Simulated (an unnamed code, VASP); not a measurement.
# Te (Tellurium) in two plane-wave programs

One calculation is typed for both programs; each brings its own data sets. How far apart do they land? Of the first pair: The structure shown is the end of the unnamed-code relaxation below.

Method: plane waves, with VASP 6.6.1 beside it; PBEsol, in the unnamed code.

## (1) Starting point

It takes space group P3_121 (No. 152, trigonal). Conventional cell: a = 4.446 Å, b = 4.446 Å, c = 5.952 Å, α = 90.00°, β = 90.00°, γ = 120.00°. Nearest to Te lie 2 Te at 2.89 Å.

Structure file:

```cif
data_structure
_symmetry_space_group_name_H-M 'P3_121'
_symmetry_Int_Tables_number 152
_cell_length_a 4.4464
_cell_length_b 4.4464
_cell_length_c 5.9525
_cell_angle_alpha 90.000
_cell_angle_beta 90.000
_cell_angle_gamma 120.000
_cell_volume 101.92
loop_
_atom_site_label
_atom_site_type_symbol
_atom_site_symmetry_multiplicity
_atom_site_Wyckoff_symbol
_atom_site_fract_x
_atom_site_fract_y
_atom_site_fract_z
_atom_site_occupancy
Te1 Te 3 a 0.27278 0.00000 0.33333 1
```

## (2) the unnamed code: relaxation, PBEsol

The unnamed code runs on its PAW soft_1 files.

This run makes the geometry at which the two programs are then compared.

Contents of input.yaml:

```yaml
crystal:
  lattice:
    - [4.430965205, 0.0, 0.0]
    - [-2.2154826025, 3.8373284308, 0.0]
    - [0.0, 0.0, 5.9939192444]
  atoms:
    - { symbol: Te, position: [0.2764513378, 0.0, 0.3333333333] }
    - { symbol: Te, position: [0.0, 0.2764513378, 0.6666666667] }
    - { symbol: Te, position: [0.7235486622, 0.7235486622, 0.0] }
kpoints:
  mp_grid: { grid: [12, 12, 8] }
hamiltonian:
  xc: pbesol
  pseudopotentials: { kind: paw, paw: { folder: soft_1 }, xc_functional: pbe }
scf:
  occupations: { method: methfessel_paxton, width: 0.2 }
output:
  forces: true
  stress: true
  eigenvalues: true
relax:
  adjacent_minimum: "off"
  f_tol: 0.001
  max_steps: 60
  cell: { stress_tol: 0.01, fix: [volume] }
```

Command:

```
$ dft run input.yaml --threads 4 --pin off --max-ram 10240MiB --backend cpu --events-out ev --progress --plain --runs-dir out
```

Numbers of over 12 decimals in the logs are rounded to 6 here.

What it wrote:

```text
Engine: dft, aarch64-unknown-linux-gnu
Pseudopotentials: kind: paw
Pseudopotential: Te, paw, valence charge 16, recommended cutoff 420 eV (normal), soft_1/Te.paw
Functional definition: PBEsol
  exchange = pbesol_x
  correlation = pbesol_c
Crystal: 3 atoms, lattice volume = 101.915 Å³
Basis set: ecut = 420 eV, 2019 PW (Γ), exchange–correlation on 60×60×90 points (8 copies of the dense FFT grid, shifted against one another)
Bands: 29, of which v1, the nominal top of the filled ones, is band 24 counted from 1 (23 counted from 0)
Symmetry: 6 space group operations
Space group: P3121 (ITA 152), of the structure as read, at distance tolerance 4.7e-5 Å
k-points: 131 of 1152 (time reversal used)
Non-local potential: Te, projectors of the file, l = 0: 2, l = 1: 2, l = 2: 2, l = 3: 1
PAW form: soft (Blöchl's): semilocal exchange-correlation on the pseudo side does not see the compensation charge
PAW frozen core: Te, regenerated for the run's functional, and the local potential with it (the file was generated under x = pbe(κ = 0.804, μ = 0.219515), c = pbe(β = 0.066725))
PAW one-centre angular grid: Te, 590 points (default); XC on 64 Gauss nodes
Initial density: superposition of atomic densities (chi_scale 0.1, normalization cell)
Initial wavefunctions: pseudopotential atomic-orbital guess
Functional: x = pbesol(κ = 0.804, μ = 0.123457), c = pbesol(β = 0.046)
SCF iter   1: F=—  HF=-20704.803235 eV  |F-HF|=—  |Δ(HF+E_count)|=         —  Δρ=1.48e-2  dr2=1.67e-1  ethr=3.10e-3  ⟨swp⟩=8.4  Hψ=18588  notcnv=0
preconditioner: auto → Resta (q_TF=auto, 2.407 Å⁻¹)  ε∞=4.3  [insulator: Δε(μ)=0.267 eV  Ē_g=8.537 eV  σ=0.200 eV  W_gap=0.65  n_scr=22 (ndim 8)  ℏωp=15.6 eV  f_vac=0.010  D(μ)=-0.05/eV (n_scr^D=0)  ε∞_Penn≈4.3]
SCF iter   2: F=—  HF=-20704.778348 eV  |F-HF|=—  |Δ(HF+E_count)|=   2.49e-2  S|Δr|=    0.00e0  Δρ=8.49e-3  dr2=5.40e-2  ethr=3.48e-4  ⟨swp⟩=1.0  Hψ=4847  notcnv=0
SCF iter   3: F=—  HF=-20704.769273 eV  |F-HF|=—  |Δ(HF+E_count)|=   9.08e-3  S|Δr|=    0.00e0  Δρ=6.83e-4  dr2=3.64e-4  ethr=1.13e-4  ⟨swp⟩=2.3  Hψ=5478  notcnv=0
SCF iter   4: F=—  HF=-20704.769400 eV  |F-HF|=—  |Δ(HF+E_count)|=   1.27e-4  S|Δr|=    0.00e0  Δρ=2.20e-4  dr2=4.31e-5  ethr=7.58e-7  ⟨swp⟩=2.0  Hψ=6977  notcnv=0
SCF iter   5: F=—  HF=-20704.769419 eV  |F-HF|=—  |Δ(HF+E_count)|=   1.86e-5  S|Δr|=    0.00e0  Δρ=7.91e-5  dr2=7.53e-6  ethr=8.99e-8  ⟨swp⟩=2.0  Hψ=6966  notcnv=0
SCF iter   6: F=—  HF=-20704.769424 eV  |F-HF|=—  |Δ(HF+E_count)|=   4.67e-6  S|Δr|=    0.00e0  Δρ=1.65e-5  dr2=4.23e-7  ethr=1.57e-8  ⟨swp⟩=2.0  Hψ=5066  notcnv=0
SCF iter   7: F=-20704.769424 eV  HF=-20704.769424 eV  |F-HF|=1.22e-8  |Δ(HF+E_count)|=   4.36e-7  S|Δr|=    0.00e0  Δρ=2.70e-6  dr2=8.33e-9  ethr=2.08e-10  ⟨swp⟩=9.8  Hψ=19015  notcnv=0
SCF 1 converged in 7 iterations: F = -20704.769424 eV  dr2 = 8.33e-9
  greatest PAW one-centre occupation: 0.998 electrons in one spin orbital (limit 2), on the Te atom at site 2 (counted from 0), in its partial waves of l = 2
relax step   1: F+E_penalty+E_count = -20704.76942406 eV  Δ(F+E_penalty+E_count) = +0.000e0 eV  max|allowed force component| = 8.127e-2 eV/Å  Δτ_max = 0.0000 Å  P = -1.970 GPa  Ω = 101.915 Å³  fix = [volume]  reactions: volume -1.970 GPa  (7 SCF iters, dr2 threshold 1.00e-7 eV, accepted)
[...]
relax step   3: F+E_penalty+E_count = -20704.77230497 eV  Δ(F+E_penalty+E_count) = -1.400e-4 eV  max|allowed force component| = 1.805e-3 eV/Å  Δτ_max = 0.0027 Å  P = -1.486 GPa  Ω = 101.915 Å³  fix = [volume]  reactions: volume -1.486 GPa  (5 SCF iters, dr2 threshold 1.64e-8 eV, accepted)
[...]
relax step   4: F+E_penalty+E_count = -20704.77230615 eV  Δ(F+E_penalty+E_count) = -1.185e-6 eV  max|allowed force component| = 4.275e-5 eV/Å  Δτ_max = 0.0004 Å  P = -1.492 GPa  Ω = 101.915 Å³  energy of the carried Pulay correction = +6.479e-18 eV  fix = [volume]  reactions: volume -1.492 GPa  (4 SCF iters, dr2 threshold 2.04e-10 eV, accepted)
[...]
relax step   5: F+E_penalty+E_count = -20704.77230920 eV  Δ(F+E_penalty+E_count) = -3.046e-6 eV  max|allowed force component| = 4.715e-5 eV/Å  Δτ_max = 0.0000 Å  P = -1.492 GPa  Ω = 101.915 Å³  fix = [volume]  reactions: volume -1.492 GPa  stress off target by 1.89e-4 GPa on what of the cell is left free  SCF on the basis re-selected at this cell (its energy is not comparable with the rows above)  (5 SCF iters)
basis re-selected at this cell: Δ(F+E_penalty+E_count) = -3.046e-6 eV, ΔP = +0.000 GPa vs the last step (what re-selecting the basis moved, of the pressure what is left beyond the Pulay correction that the steps carried, after the strain that the cell walked since its last selection, with what the two solves' SCF thresholds leave and, on support functions, any second-order correction that the steps lacked; it is no measure of the basis error at this ecutwfc). The dense FFT grid was sized anew with the basis: this SCF ran on 30×30×40 points, the steps before it on 30×30×45, so part of this shift can come from that change (see relax.cell in the input reference). [rest of the remark cut]
SCF converged after 5 iterations
Stability not checked: this state was not tested for a lower state beside it, because cold or Methfessel-Paxton smearing, or corrected tetrahedra, fill the levels in a way that the test cannot read (fill_not_monotonic; see scf.lower_state_search)
Free energy (F): -20704.772309 eV
Harris-Foulkes:  -20704.772309 eV  (|F-HF|=1.09e-11)
Internal energy: -20704.774827 eV  (E = F + TS)
E sigma→0 (E₀):  -20704.772939 eV
Entropy (-TS):   0.002518 eV (0.839 meV/atom)
Fermi energy:    8.782003 eV
Step filling:    the computed levels leave a gap of 0.1241 eV = 0.6 smearing widths at the electron count; against every level under it full and every level over it empty, smearing changes F+E_penalty+E_count by +0.237 meV and its σ→0 estimate by -0.393 meV
--- Per-component energies (eV) ---
  E_band       = -803.792838
  E_kinetic    = 515.244566
  E_local      = -4918.618483  (includes V_loc(G=0)·N_el)
  E_nonlocal   = 200.661190
  E_hartree    = 2440.759495
  E_xc         = -365.024462
  E_vxc        = -305.978970  (∫ρ·V_xc dr)
  E_paw        = -13773.751130  (= ΣΔE_a)
  E_vpaw       = -1176.620444  (= ΣTr[D̂ρ^β])
  E_aug_tail   = 0.000255  (compensation charges beyond the density's cutoff)
  E_ewald      = -4805.170694
  E_core_change = 1.124434  (= ΣΔE_core)
  E_smearing   = 0.002518  (= −TS)
  E_closure    = 0.000000  (closes the sum)
  Σ components = -20704.772309   (vs F -20704.772309, Δ=0.00e0)
--- Forces (eV/Å), atoms counted from 1 ---
  atom   1  Te    -0.00004715    -0.00000000     0.00000000
  atom   2  Te     0.00002357    -0.00004083    -0.00000000
  atom   3  Te     0.00002357     0.00004083     0.00000000
  max |Σ_I F_I| component: 6.48e-17 eV/Å
--- Stress (GPa, compression-positive) ---
       -1.491521      -0.000000      -0.000000
        0.000000      -1.491521      -0.000000
       -0.000000      -0.000000      -1.491805
  P = ⅓ Tr σ = -1.4916 GPa (-14.916 kbar)
--- Band table (eV; the first three rows and the last of 131) ---
  k-point 0: bands = [... 20 lower, 5.9005, 6.9305, 6.9305, 7.7119, 9.5890, 9.5890, 10.1801, 13.5431, ... 1 higher]
  k-point 1: bands = [... 20 lower, 6.0893, 6.9894, 6.9996, 7.7154, 9.4671, 9.5009, 10.0140, 13.2424, ... 1 higher]
  k-point 2: bands = [... 20 lower, 6.1316, 7.1329, 7.1850, 7.7218, 9.2171, 9.2917, 9.6327, 12.9043, ... 1 higher]
  k-point 130: bands = [... 20 lower, 3.5730, 7.7010, 8.6054, 8.6054, 8.7295, 9.8217, 9.8217, 14.4984, ... 1 higher]
--- Relaxed structure (4 steps of the walk, 4 accepted, 1 SCFs on fresh bases) ---
  F+E_penalty+E_count = -20704.77230920 eV   max|allowed force component| = 4.715e-5 eV/Å   (the final SCF, on the basis selected at the relaxed cell)
  cell:  # Å, volume = 101.9150 Å³
    - [4.446373, -5.682162813507861e-19, -1.7046488440523503e-18]
    - [-2.223186, 3.850672, 8.52324422026176e-19]
    - [-2.305937202982271e-18, 0, 5.952451]
  atoms:
    - { symbol: Te, position: [0.272780, 0, 0.333333] }
    - { symbol: Te, position: [5.585689181387568e-17, 0.272780, 0.666667] }
    - { symbol: Te, position: [0.727220, 0.727220, 1.5065844043256217e-19] }
```

Run time: 85 s. Hardware: 4 threads of Arm Neoverse N1, shared host; peak memory 0.58 GiB.

## (3) VASP: single point, PBEsol, cell relaxed in part, pair 1

The same cell, functional, mesh and smearing now go to VASP, with its own data sets.

Lines of VASP's logs that name or quote its potential files are left out.

Contents of INCAR:

```
SYSTEM = Te
PREC = Accurate
ENCUT = 500
EDIFF = 1E-06
NELM = 120
ISMEAR = 1
SIGMA = 0.2
LREAL = .FALSE.
ALGO = Normal
GGA = PS
NBANDS = 15
LORBIT = 11
LWAVE = .FALSE.
LCHARG = .FALSE.
ISIF = 2
LASPH = .TRUE.
GGA_COMPAT = .FALSE.
KPAR = 2
```

Contents of POSCAR:

```
Te
1.0
    4.4463726445      0.0000000000      0.0000000000
   -2.2231863223      3.8506716649      0.0000000000
    0.0000000000      0.0000000000      5.9524513110
Te
3
Direct
    0.2727799879      0.0000000000      0.3333333333
    0.0000000000      0.2727799879      0.6666666667
    0.7272200121      0.7272200121      0.0000000000
```

Contents of KPOINTS:

```
Automatic mesh
0
Gamma
12 12 8
0 0 0
```

PAW data sets: Te (PBE family, release 64).

Command:

```
$ mpirun -np 2 vasp_std
```

What it wrote:

```text
[banner, memory and clock lines left out]
running    2 mpi-ranks, on    1 nodes
 distrk:  each k-point on    1 cores,    2 groups
 distr:  one band on    1 cores,    1 groups

 POSCAR found type information on POSCAR Te
 POSCAR found :  1 types and       3 ions
|                                                                             |
|               ----> ADVICE to this user running VASP <----                  |
|                                                                             |
|     You enforced a specific xc type in the INCAR file but a different       |
|     [... a line on the potential file left out ...]
|     I HOPE YOU KNOW WHAT YOU ARE DOING!                                     |
|                                                                             |

 LDA part: xc-table for (Slater+PW92), standard interpolation
 POSCAR, INCAR and KPOINTS ok, starting setup
 FFT: planning ... GRIDC
 FFT: planning ... GRID_SOFT
 FFT: planning ... GRID
 WAVECAR not read
 entering main loop
       N       E                     dE             d eps       ncg     rms          rms(c)
DAV:   1     0.712455159914E+02    0.71246E+02   -0.64146E+03  3930   0.933E+02
DAV:   2    -0.588531694693E+01   -0.77131E+02   -0.73395E+02  5302   0.137E+02
DAV:   3    -0.104994203432E+02   -0.46141E+01   -0.45900E+01  4679   0.385E+01
DAV:   4    -0.105819253646E+02   -0.82505E-01   -0.82487E-01  5903   0.601E+00
DAV:   5    -0.105827536937E+02   -0.82833E-03   -0.82832E-03  5150   0.527E-01    0.125E+01
DAV:   6    -0.105586751614E+02    0.24079E-01   -0.16147E-02  4959   0.754E-01    0.785E+00
DAV:   7    -0.105505487950E+02    0.81264E-02   -0.35540E-02  4490   0.111E+00    0.279E-01
DAV:   8    -0.105499078086E+02    0.64099E-03   -0.62316E-03  4434   0.450E-01    0.131E-01
DAV:   9    -0.105499266893E+02   -0.18881E-04   -0.16679E-04  5580   0.904E-02    0.777E-02
DAV:  10    -0.105499284943E+02   -0.18050E-05   -0.18061E-05  5505   0.270E-02    0.920E-03
DAV:  11    -0.105499269577E+02    0.15366E-05   -0.44082E-06  4882   0.123E-02    0.320E-03
DAV:  12    -0.105499270778E+02   -0.12008E-06   -0.36824E-07  2861   0.379E-03
   1 F= -.10549927E+02 E0= -.10550647E+02  d E =0.216005E-02
```

Parts of OUTCAR (step 3):

```text
ion  position               nearest neighbor table
   1  0.273  0.000  0.333-   3 2.89   2 2.89   3 3.46   3 3.46   2 3.46   2 3.46
   2  0.000  0.273  0.667-   3 2.89   1 2.89   3 3.46   3 3.46   1 3.46   1 3.46
   3  0.727  0.727  0.000-   1 2.89   2 2.89   2 3.46   1 3.46   2 3.46   1 3.46

  LATTYP: Found a hexagonal cell.
 ALAT       =     4.4463726445
 C/A-ratio  =     1.3387207477

 Subroutine GETGRP returns: Found  6 space group operations
 (whereof  2 operations were pure point group operations)

The static configuration has the point symmetry C_2 .
 The point group associated with its full space group is D_3 .

 Found    131 irreducible k-points:

   k-points           NKPTS =    131   k-points in BZ     NKDIM =    131   number of bands    NBANDS=     15

   dimension x,y,z NGX =    32 NGY =   32 NGZ =   48
   dimension x,y,z NGXF=    64 NGYF=   64 NGZF=   96

   ENCUT  =  500.0 eV  36.75 Ry    6.06 a.u.   8.11  8.11 10.85*2*pi/ulx,y,z

   NELECT =      18.0000    total number of electrons

 k-points in reciprocal lattice and weights: Automatic mesh
   0.00000000  0.00000000  0.00000000       0.001
   0.08333333  0.00000000  0.00000000       0.005
   0.16666667  0.00000000  0.00000000       0.005
   0.25000000  0.00000000  0.00000000       0.005
   0.33333333  0.00000000  0.00000000       0.005
   0.41666667  0.00000000  0.00000000       0.005
   0.50000000  0.00000000  0.00000000       0.003
   0.08333333  0.08333333  0.00000000       0.005
   0.16666667  0.08333333  0.00000000       0.010
[...]
0.33333333  0.25000000  0.50000000       0.010
   0.33333333  0.33333333  0.50000000       0.002

 average (electrostatic) potential at core
       1 -88.9079       2 -88.9079       3 -88.9079

 E-fermi :   5.7971

 k-point     1 :       0.0000    0.0000    0.0000
  band No.  band energies     occupation
    ...
      5       3.1045      2.00000
      6       3.1045      2.00000
      7       4.1255      2.00000
      8       4.1255      2.00000
      9       4.9127      2.00000
     10       6.7822     -0.00000
     11       6.7822     -0.00000
     12       7.3812     -0.00000
     13      10.7036      0.00000
     14      10.7036      0.00000
    ...

 k-point     2 :       0.0833    0.0000    0.0000
  band No.  band energies     occupation
    ...
      5       2.8039      2.00000
      6       2.9863      2.00000
      7       4.3156      2.00000
      8       4.5465      2.00000
      9       5.0735      2.00000
     10       6.5663     -0.00000
     11       6.7360     -0.00000
     12       7.2862     -0.00000
     13      10.5642      0.00000
     14      10.6645      0.00000
    ...

 k-point     3 :       0.1667    0.0000    0.0000
  band No.  band energies     occupation
    ...
      5       2.3538      2.00000
      6       2.7154      2.00000
      7       4.6068      2.00000
      8       4.8976      2.00000
      9       5.0784      2.00000
     10       6.5379     -0.00000
     11       6.6530     -0.00000
     12       7.1878     -0.00000
     13      10.0466      0.00000
     14      10.7118      0.00000
    ...

  Total       -0.9185118     -0.9185118     -0.9072999      0.0000000      0.0000000     -0.0000000
  in kB      -14.4396654    -14.4396654    -14.2634067      0.0000000      0.0000000     -0.0000000
  external PRESSURE =     -14.3809125 kB  Pullay stress =       0.0000000 kB

  energy-cutoff  :      500.00
  volume of cell :      101.92
      direct lattice vectors                 reciprocal lattice vectors
     4.446372645  0.000000000  0.000000000     0.224902427  0.129847477  0.000000000
    -2.223186322  3.850671665  0.000000000     0.000000000  0.259694954  0.000000000
     0.000000000  0.000000000  5.952451311     0.000000000  0.000000000  0.167998014

 POSITION                                       TOTAL-FORCE (eV/Angst)
 -----------------------------------------------------------------------------------
      1.21288      0.00000      1.98415         0.022262     -0.000000      0.000000
     -0.60644      1.05039      3.96830        -0.011131      0.019279     -0.000000
      1.61675      2.80029      0.00000        -0.011131     -0.019279     -0.000000
 -----------------------------------------------------------------------------------
    total drift:                               -0.000000     -0.000000      0.000000

  FREE ENERGIE OF THE ION-ELECTRON SYSTEM (eV)
  ---------------------------------------------------
  free  energy   TOTEN  =       -10.5499270778 eV

  energy  without entropy=      -10.5520871313  energy(sigma->0) =      -10.55064710

 total charge
# of ion       s       p       d       tot
------------------------------------------
    1        1.435   1.798   0.042   3.275
    2        1.435   1.798   0.042   3.275
    3        1.435   1.798   0.042   3.275
--------------------------------------------------
tot          4.306   5.394   0.125   9.825

[... 3 further parts left out ...]
```

The gap is under twice the smearing width, so the edge states are partly filled and the run can't tell a small gap from a semimetal. Methfessel-Paxton smearing is not meant for a cell with a gap.

## (4) Side by side

Known differences besides the potentials themselves: the data sets hold 48 valence electrons in the unnamed code (on its PAW soft_1 files) and 18 in VASP; the cutoff is 420 eV in the unnamed code and 500 eV in VASP; the unnamed code makes its cores anew for this functional, VASP keeps those of its PBE data sets; the unnamed code's pressure holds a Pulay correction, VASP's none. Total energies have different zeros and are not compared.

Both answers:

| quantity | unnamed code | VASP | difference |
| --- | --- | --- | --- |
| pressure (GPa) | -1.49 | -1.44 | -0.05 |

The largest component of a force difference here is 22 meV/Å. Our record labels this cell a metal in the unnamed code alone; each run is judged by its own test, so with a small gap or wide smearing the label says little about the levels.

## (5) the unnamed code: relaxation, PBEsol

The two programs are compared at the cell with which this relaxation starts, whose forces are those of its first step. The cell compared in this pair holds 95.18 Å³, against 101.92 Å³ for the pair before.

The structure compared here is the start of the unnamed-code relaxation; VASP solves that cell, so the two are compared at the walk's first step.

input.yaml, the sections that differ from step 2:

```yaml
crystal:
  lattice:
    - [4.2279194294, 0.0, 0.0]
    - [-2.1139597147, 3.661485631, 0.0]
    - [0.0, 0.0, 6.1487026503]
  atoms:
    - { symbol: Te, position: [0.3011869682, 0.0, 0.3333333333] }
    - { symbol: Te, position: [0.0, 0.3011869682, 0.6666666667] }
    - { symbol: Te, position: [0.6988130318, 0.6988130318, 0.0] }
# kpoints, hamiltonian, scf, output, relax: as in step 2
```

Command:

```
$ dft run input.yaml --threads 4 --pin off --max-ram 10240MiB --backend cpu --events-out ev --progress --plain --runs-dir out
```

What it wrote:

```text
[...]
Crystal: 3 atoms, lattice volume = 95.185 Å³
Basis set: ecut = 420 eV, 1875 PW (Γ), exchange–correlation on 60×60×90 points (8 copies of the dense FFT grid, shifted against one another)
Bands: 29, of which v1, the nominal top of the filled ones, is band 24 counted from 1 (23 counted from 0)
Symmetry: 6 space group operations
[...]
k-points: 131 of 1152 (time reversal used)
[...]
cell:  # Å, volume = 95.1848 Å³
    - [4.294981, -4.886451760067952e-18, 4.886451760067972e-18]
    - [-2.147490, 3.719563, -2.4432258800339943e-18]
    - [7.106412359427384e-18, 0, 5.958191]
  atoms:
    - { symbol: Te, position: [0.285619, 1.1390140047287063e-18, 0.333333] }
    - { symbol: Te, position: [8.216366997520962e-17, 0.285619, 0.666667] }
    - { symbol: Te, position: [0.714381, 0.714381, -3.9614209279324414e-19] }
[key lines of the parts left out:]
SCF converged after 7 iterations
Free energy (F): -20704.800792 eV
Fermi energy:    9.734570 eV
P = ⅓ Tr σ = 0.3438 GPa (3.438 kbar)
```

Wall time 93 s (4 threads of Arm Neoverse N1, shared host); peak memory 0.57 GiB.

[end of part 1 of 2]

[Lines on the potential files, build, host, timing and source positions are cut from VASP's logs without a mark.]

[Logs are printed without paths, hosts, clocks, repeated set-up lines and the standing remarks that a program may print on its own settings, such as how far it seeks lower states.]

[Hosts, paths, dates, database ids (printed as entryN), source tags and the programs' standing remarks are cut or masked in the printed files.]

[VASP runs that did not converge can be left out without a line of their own.]
